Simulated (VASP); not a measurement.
# Au (Fm-3m) in VASP: further runs

The runs below take Au through single point, relaxation of cell and atoms, with r2SCAN.

All numbers are computed with VASP 6.6.1; they aren't measurements. Logs are shortened: lines on timing, memory, paths and dates and some standing lists are left out, and cuts for length are marked.

## (1) The cell of the first run

Symmetry: Fm-3m, No. 225, cubic system. The conventional cell has a = 4.125 Å, b = 4.125 Å, c = 4.125 Å, α = 90.00°, β = 90.00°, γ = 90.00°. Au (site symmetry m-3m) has 12 Au at 2.92 Å within 3.8 Å.

## (2) Single point, r2SCAN

POSCAR reads:

```
Au
1.0
    0.0000000000      2.0623320031      2.0623320031
    2.0623320031      0.0000000000      2.0623320031
    2.0623320031      2.0623320031      0.0000000000
Au
1
Direct
    0.0000000000      0.0000000000      0.0000000000
```

INCAR.step1 reads:

```
SYSTEM = Au
PREC = Accurate ; ENCUT = 520
ISMEAR = 1 ; SIGMA = 0.2
LREAL = .FALSE. ; LASPH = .TRUE.
NELM = 60 ; NBANDS = 12
GGA = PE ; ALGO = Normal
EDIFF = 1E-4 ; LWAVE = .TRUE.
LCHARG = .FALSE.
```

INCAR.step2 reads:

```
SYSTEM = Au
PREC = Accurate ; ENCUT = 520
EDIFF = 1E-6 ; ISMEAR = 1
SIGMA = 0.2 ; LREAL = .FALSE.
LASPH = .TRUE. ; NELM = 60
ALGO = Normal ; ISIF = 2
LWAVE = .FALSE. ; LCHARG = .FALSE.
METAGGA = R2SCAN ; LMIXTAU = .TRUE.
NBANDS = 12 ; ISTART = 1
```

KPOINTS reads:

```
regular mesh
0
G
  20 20 20
  0 0 0
```

Potentials or basis: VASP PAW PBE potentials, release 64 (Au).

The run is started by

```
$ cat potpaw_PBE.64/Au/POTCAR > POTCAR
$ cp INCAR.step1 INCAR
$ mpirun -np 1 vasp_std > vasp.out
$ cp INCAR.step2 INCAR
$ mpirun -np 1 vasp_std > vasp.out
```

OUTCAR:

```text
SYSTEM = Au
   PREC = Accurate
   ENCUT = 520
   EDIFF = 1E-6
   ISMEAR = 1
   LREAL = .FALSE.
   LASPH = .TRUE.
   NELM = 60
   ISIF = 2
   METAGGA = R2SCAN
   ISTART = 1

 ion  position               nearest neighbor table
   1  0.000  0.000  0.000-

  LATTYP: Found a face centered cubic cell.
 ALAT       =     4.1246640062

  Lattice vectors:

 A1 = (   0.0000000000,   2.0623320031,   2.0623320031)
 A2 = (   2.0623320031,   0.0000000000,   2.0623320031)
 A3 = (   2.0623320031,   2.0623320031,   0.0000000000)

Analysis of symmetry for initial positions (statically):
=====================================================================
 Subroutine PRICEL returns:
 Original cell was already a primitive cell.

 Routine SETGRP: Setting up the symmetry group for a
 face centered cubic supercell.

 Subroutine GETGRP returns: Found 48 space group operations
 (whereof 48 operations were pure point group operations)
 out of a pool of 48 trial point group operations.

The static configuration has the point symmetry O_h .

Analysis of symmetry for dynamics (positions and initial velocities):
=====================================================================
 Subroutine PRICEL returns:
 Original cell was already a primitive cell.

 Routine SETGRP: Setting up the symmetry group for a
 face centered cubic supercell.

 Subroutine GETGRP returns: Found 48 space group operations
 (whereof 48 operations were pure point group operations)
 out of a pool of 48 trial point group operations.

The dynamic configuration has the point symmetry O_h .

 Subroutine INISYM returns: Found 48 space group operations
 (whereof 48 operations are pure point group operations),
 and found     1 'primitive' translations

----------------------------------------------------------------------------------------

                                     Primitive cell

  volume of cell :      17.5431

  direct lattice vectors                    reciprocal lattice vectors
     0.000000000  2.062332003  2.062332003    -0.242443990  0.242443990  0.242443990
     2.062332003  0.000000000  2.062332003     0.242443990 -0.242443990  0.242443990
     2.062332003  2.062332003  0.000000000     0.242443990  0.242443990 -0.242443990

  length of vectors
     2.916577889  2.916577889  2.916577889     0.419925309  0.419925309  0.419925309

  position of ions in fractional coordinates (direct lattice)
     0.000000000  0.000000000  0.000000000

  ion indices of the primitive-cell ions
   primitive index   ion index
                 1           1

----------------------------------------------------------------------------------------

 KPOINTS: regular mesh

Automatic generation of k-mesh.
 Grid dimensions read from file:
 generate k-points for:   20   20   20

 Generating k-lattice:

  Cartesian coordinates                     Fractional coordinates (reciprocal lattice)
    -0.012122200  0.012122200  0.012122200     0.050000000  0.000000000  0.000000000
     0.012122200 -0.012122200  0.012122200     0.000000000  0.050000000  0.000000000
     0.012122200  0.012122200 -0.012122200     0.000000000  0.000000000  0.050000000

  Length of vectors
     0.020996265  0.020996265  0.020996265

  Shift w.r.t. Gamma in fractional coordinates (k-lattice)
     0.000000000  0.000000000  0.000000000

 Subroutine IBZKPT returns following result:
 ===========================================

 Found    256 irreducible k-points:

 Following reciprocal coordinates:
            Coordinates               Weight
  0.000000  0.000000  0.000000      1.000000
  0.050000  0.000000  0.000000      8.000000
  0.100000  0.000000  0.000000      8.000000
  0.150000  0.000000  0.000000      8.000000
  0.200000  0.000000  0.000000      8.000000
  0.250000  0.000000  0.000000      8.000000
[... 16 lines left out ...]
 -0.400000  0.050000  0.000000     24.000000
 -0.350000  0.050000  0.000000     24.000000
 [... further k-points ...]
   k-points           NKPTS =    256   k-points in BZ     NKDIM =    256   number of bands    NBANDS=     12
   number of dos      NEDOS =    301   number of ions     NIONS =      1
   total plane-waves  NPLWV =  13824
   dimension x,y,z NGX =    24 NGY =   24 NGZ =   24
   dimension x,y,z NGXF=    48 NGYF=   48 NGZF=   48
   ions per type =               1
   NGX,Y,Z   is equivalent  to a cutoff of  13.68, 13.68, 13.68 a.u.
   NGXF,Y,Z  is equivalent  to a cutoff of  27.36, 27.36, 27.36 a.u.
 SYSTEM =  Au
   PREC   = accura    normal or accurate (medium, high low for compatibility)
   ISTART =      1    job   : 0-new  1-cont  2-samecut
   ICHARG =      0    charge: 1-file 2-atom 10-const
   ISPIN  =      1    spin polarized calculation?
   LNONCOLLINEAR =      F non collinear calculations
   LSORBIT =      F    spin-orbit coupling
   LASPH  =      T    aspherical Exc in radial PAW
   ENCUT  =  520.0 eV  38.22 Ry    6.18 a.u.   5.42  5.42  5.42*2*pi/ulx,y,z
   NELM   =     60;   NELMIN=  2; NELMDL=  0     # of ELM steps
   EDIFF  = 0.1E-05   stopping-criterion for ELM
   LREAL  =      F    real-space projection
   EDIFFG = 0.1E-04   stopping-criterion for IOM
   NSW    =      0    number of steps for IOM
   IBRION =     -1    ionic relax: 0-MD 1-quasi-New 2-CG
   NFREE  =      0    steps in history (QN), initial steepest desc. (CG)
   ISIF   =      2    stress and relaxation
   ISYM   =      2    0-nonsym 1-usesym 2-fastsym
   POTIM  = 0.5000    time-step for ionic-motion
   TEBEG  =    0.0;   TEEND  =   0.0 temperature during run
   PSTRESS=    0.0 pullay stress
   NELECT =      11.0000    total number of electrons
   NUPDOWN=      -1.0000    fix difference up-down
   EMIN   =  10.00;   EMAX   =-10.00  energy-range for DOS
   EFERMI =   0.00;   METHOD = LEGACY
   ISMEAR =     1;   SIGMA  =   0.20  broadening in eV -4-tet -1-fermi 0-gaus
   EFERMI_NEDOS =   21; number of points for ismear=-14 and -15
   IALGO  =     38    algorithm
   IMIX   =      4    mixing-type and parameters
     AMIX     =   0.40;   BMIX     =  1.00
     AMIX_MAG =   1.60;   BMIX_MAG =  1.00
  volume/ion in A,a.u.               =      17.54       118.39
  Fermi-wavevector in a.u.,A,eV,Ry     =   1.401212  2.647907 26.713607  1.963395
  Thomas-Fermi vector in A             =   2.524096
   LORBIT       =      0    0 simple, 1 ext, 2 COOP (PROOUT), +10 PAW based schemes
   METAGGA = R2SCAN    functional components
   LHFCALC =     F    Hartree Fock is set to
   AEXX    =    0.0000 exact exchange contribution
   IVDW    =     0    specifies the selected vdW correction
   LEPSILON=     F    determine dielectric tensor
   LRPA    =     F    only Hartree local field effects (RPA)
 non-spin polarized calculation
 Methfessel and Paxton  Order N= 1 SIGMA  =   0.20
  energy-cutoff  :      520.00
  volume of cell :       17.54
 maximum number of plane-waves:       495
 NGX is ok and might be reduce to    24
   NGX = 11   NGY = 11   NGZ = 11

 number of electron      11.0000001 magnetization

 Free energy of the ion-electron system (eV)
  ---------------------------------------------------
  ext. energy  EPLUGINS =         0.00000000
  ---------------------------------------------------
  free energy    TOTEN  =       -50.59639785 eV

  energy without entropy =      -50.59685979  energy(sigma->0) =      -50.59655183

 E-fermi :   8.8205     XC(G=0): -13.4234

 val. band max:        8.8184623684   @ k =   0.5000   0.1500   0.0500
 cond. band min:       8.9035363848   @ k =   0.5000   0.3000   0.1000
 fundamental gap:      0.0850740164
 Fermi energy:         8.8205354069

 k-point     1 :       0.0000    0.0000    0.0000
  band No.  band energies     occupation
      1      -0.9256      2.00000
      2       4.0613      2.00000
      3       4.0613      2.00000
      4       4.0613      2.00000
      5       5.5170      2.00000
      6       5.5170      2.00000
      7      24.2058      0.00000
      8      28.1214      0.00000
      9      28.1214      0.00000
     10      28.1214      0.00000
     11      33.2999      0.00000
     12      37.4476      0.00000

 k-point     2 :       0.0500    0.0000    0.0000
  band No.  band energies     occupation
      1      -0.8371      2.00000
      2       4.0338      2.00000
      3       4.0914      2.00000
      4       4.0914      2.00000
      5       5.5036      2.00000
      6       5.5036      2.00000
      7      24.3039      0.00000
      8      27.5161      0.00000
      9      28.2187      0.00000
     10      28.2187      0.00000
     11      33.7924      0.00000
     12      36.3235      0.00000

 k-point     3 :       0.1000    0.0000    0.0000
  band No.  band energies     occupation
      1      -0.5775      2.00000
      2       3.9624      2.00000
      3       4.1723      2.00000
      4       4.1723      2.00000
      5       5.4744      2.00000
      6       5.4744      2.00000
      7      24.5293      0.00000
      8      26.1970      0.00000
      9      28.4947      0.00000
     10      28.4947      0.00000
     11      33.6394      0.00000
     12      35.8153      0.00000
[... 286 lines left out ...]
 k-point    23 :      -0.4000    0.0500    0.0000
  band No.  band energies     occupation
      1       1.5933      2.00000
      2       4.0439      2.00000
      3       4.1092      2.00000
      4       6.0429      2.00000
      5       6.4386      2.00000
      6       7.3916      2.00000
      7      13.7604      0.00000
      8      23.9585      0.00000
      9      26.1873      0.00000
     10      27.2666      0.00000
     11      33.7123      0.00000
     12      34.1283      0.00000

 k-point    24 :      -0.3500    0.0500    0.0000
  band No.  band energies     occupation
      1       1.5632      2.00000
      2       4.1229      2.00000
      3       4.1804      2.00000
      4       5.3297      2.00000
      5       6.1683      2.00000
      6       6.7482      2.00000
      7      15.6362      0.00000
      8      24.2799      0.00000
      9      26.5890      0.00000
     10      28.1868      0.00000
     11      32.8205      0.00000
     12      33.6197      0.00000

 [... further k-points ...]

------------------------ aborting loop because EDIFF is reached ----------------------------------------

  FORCE on cell =-STRESS in cart. coord.  units (eV):
  Direction    XX          YY          ZZ          XY          YZ          ZX
  --------------------------------------------------------------------------------------
  -------------------------------------------------------------------------------------
  Total        0.0284461      0.0284461      0.0284461     -0.0000000      0.0000000     -0.0000000
  in kB        2.5979330      2.5979330      2.5979330     -0.0000000      0.0000000     -0.0000000
  external PRESSURE =       2.5979330 kB  Pullay stress =       0.0000000 kB

 VOLUME and BASIS-vectors are now :
 -----------------------------------------------------------------------------
  energy-cutoff  :      520.00
  volume of cell :       17.54
      direct lattice vectors                 reciprocal lattice vectors
     0.000000000  2.062332003  2.062332003    -0.242443990  0.242443990  0.242443990
     2.062332003  0.000000000  2.062332003     0.242443990 -0.242443990  0.242443990
     2.062332003  2.062332003  0.000000000     0.242443990  0.242443990 -0.242443990

 POSITION                                       TOTAL-FORCE (eV/Angst)
 -----------------------------------------------------------------------------------
      0.00000      0.00000      0.00000         0.000000      0.000000      0.000000
 -----------------------------------------------------------------------------------
    total drift:                               -0.000000      0.000000     -0.000000

  FREE ENERGIE OF THE ION-ELECTRON SYSTEM (eV)
  ---------------------------------------------------
  free  energy   TOTEN  =       -50.5963978480 eV

  energy  without entropy=      -50.5968597901  energy(sigma->0) =      -50.59655183
```

It took 2.5 min on 1 thread of AMD EPYC 9R45 (Zen 5), shared host; peak memory 0.16 GiB.

What came out:

| Item | Value |
| --- | --- |
| Free energy | -50.5964 eV |
| Pressure | 0.3 GPa |

Levels at points of the mesh, in eV from the Fermi level:
```csv
k point,band 4,band 5,band 6,band 7,band 8,band 9
"(0.00, 0.00, 0.00)",-4.76,-3.30,-3.30,15.39,19.30,19.30
"(0.50, 0.00, 0.00)",-2.12,-2.12,-0.63,3.05,14.86,17.72
"(0.50, 0.50, 0.00)",-1.79,-1.79,1.30,5.80,10.47,10.47
```

Caveat: the PAW data sets were made with another functional, which shifts forces and pressure a little; spin-orbit coupling is left out, which moves the levels of the heavy elements.

[end of part 1 of 2]
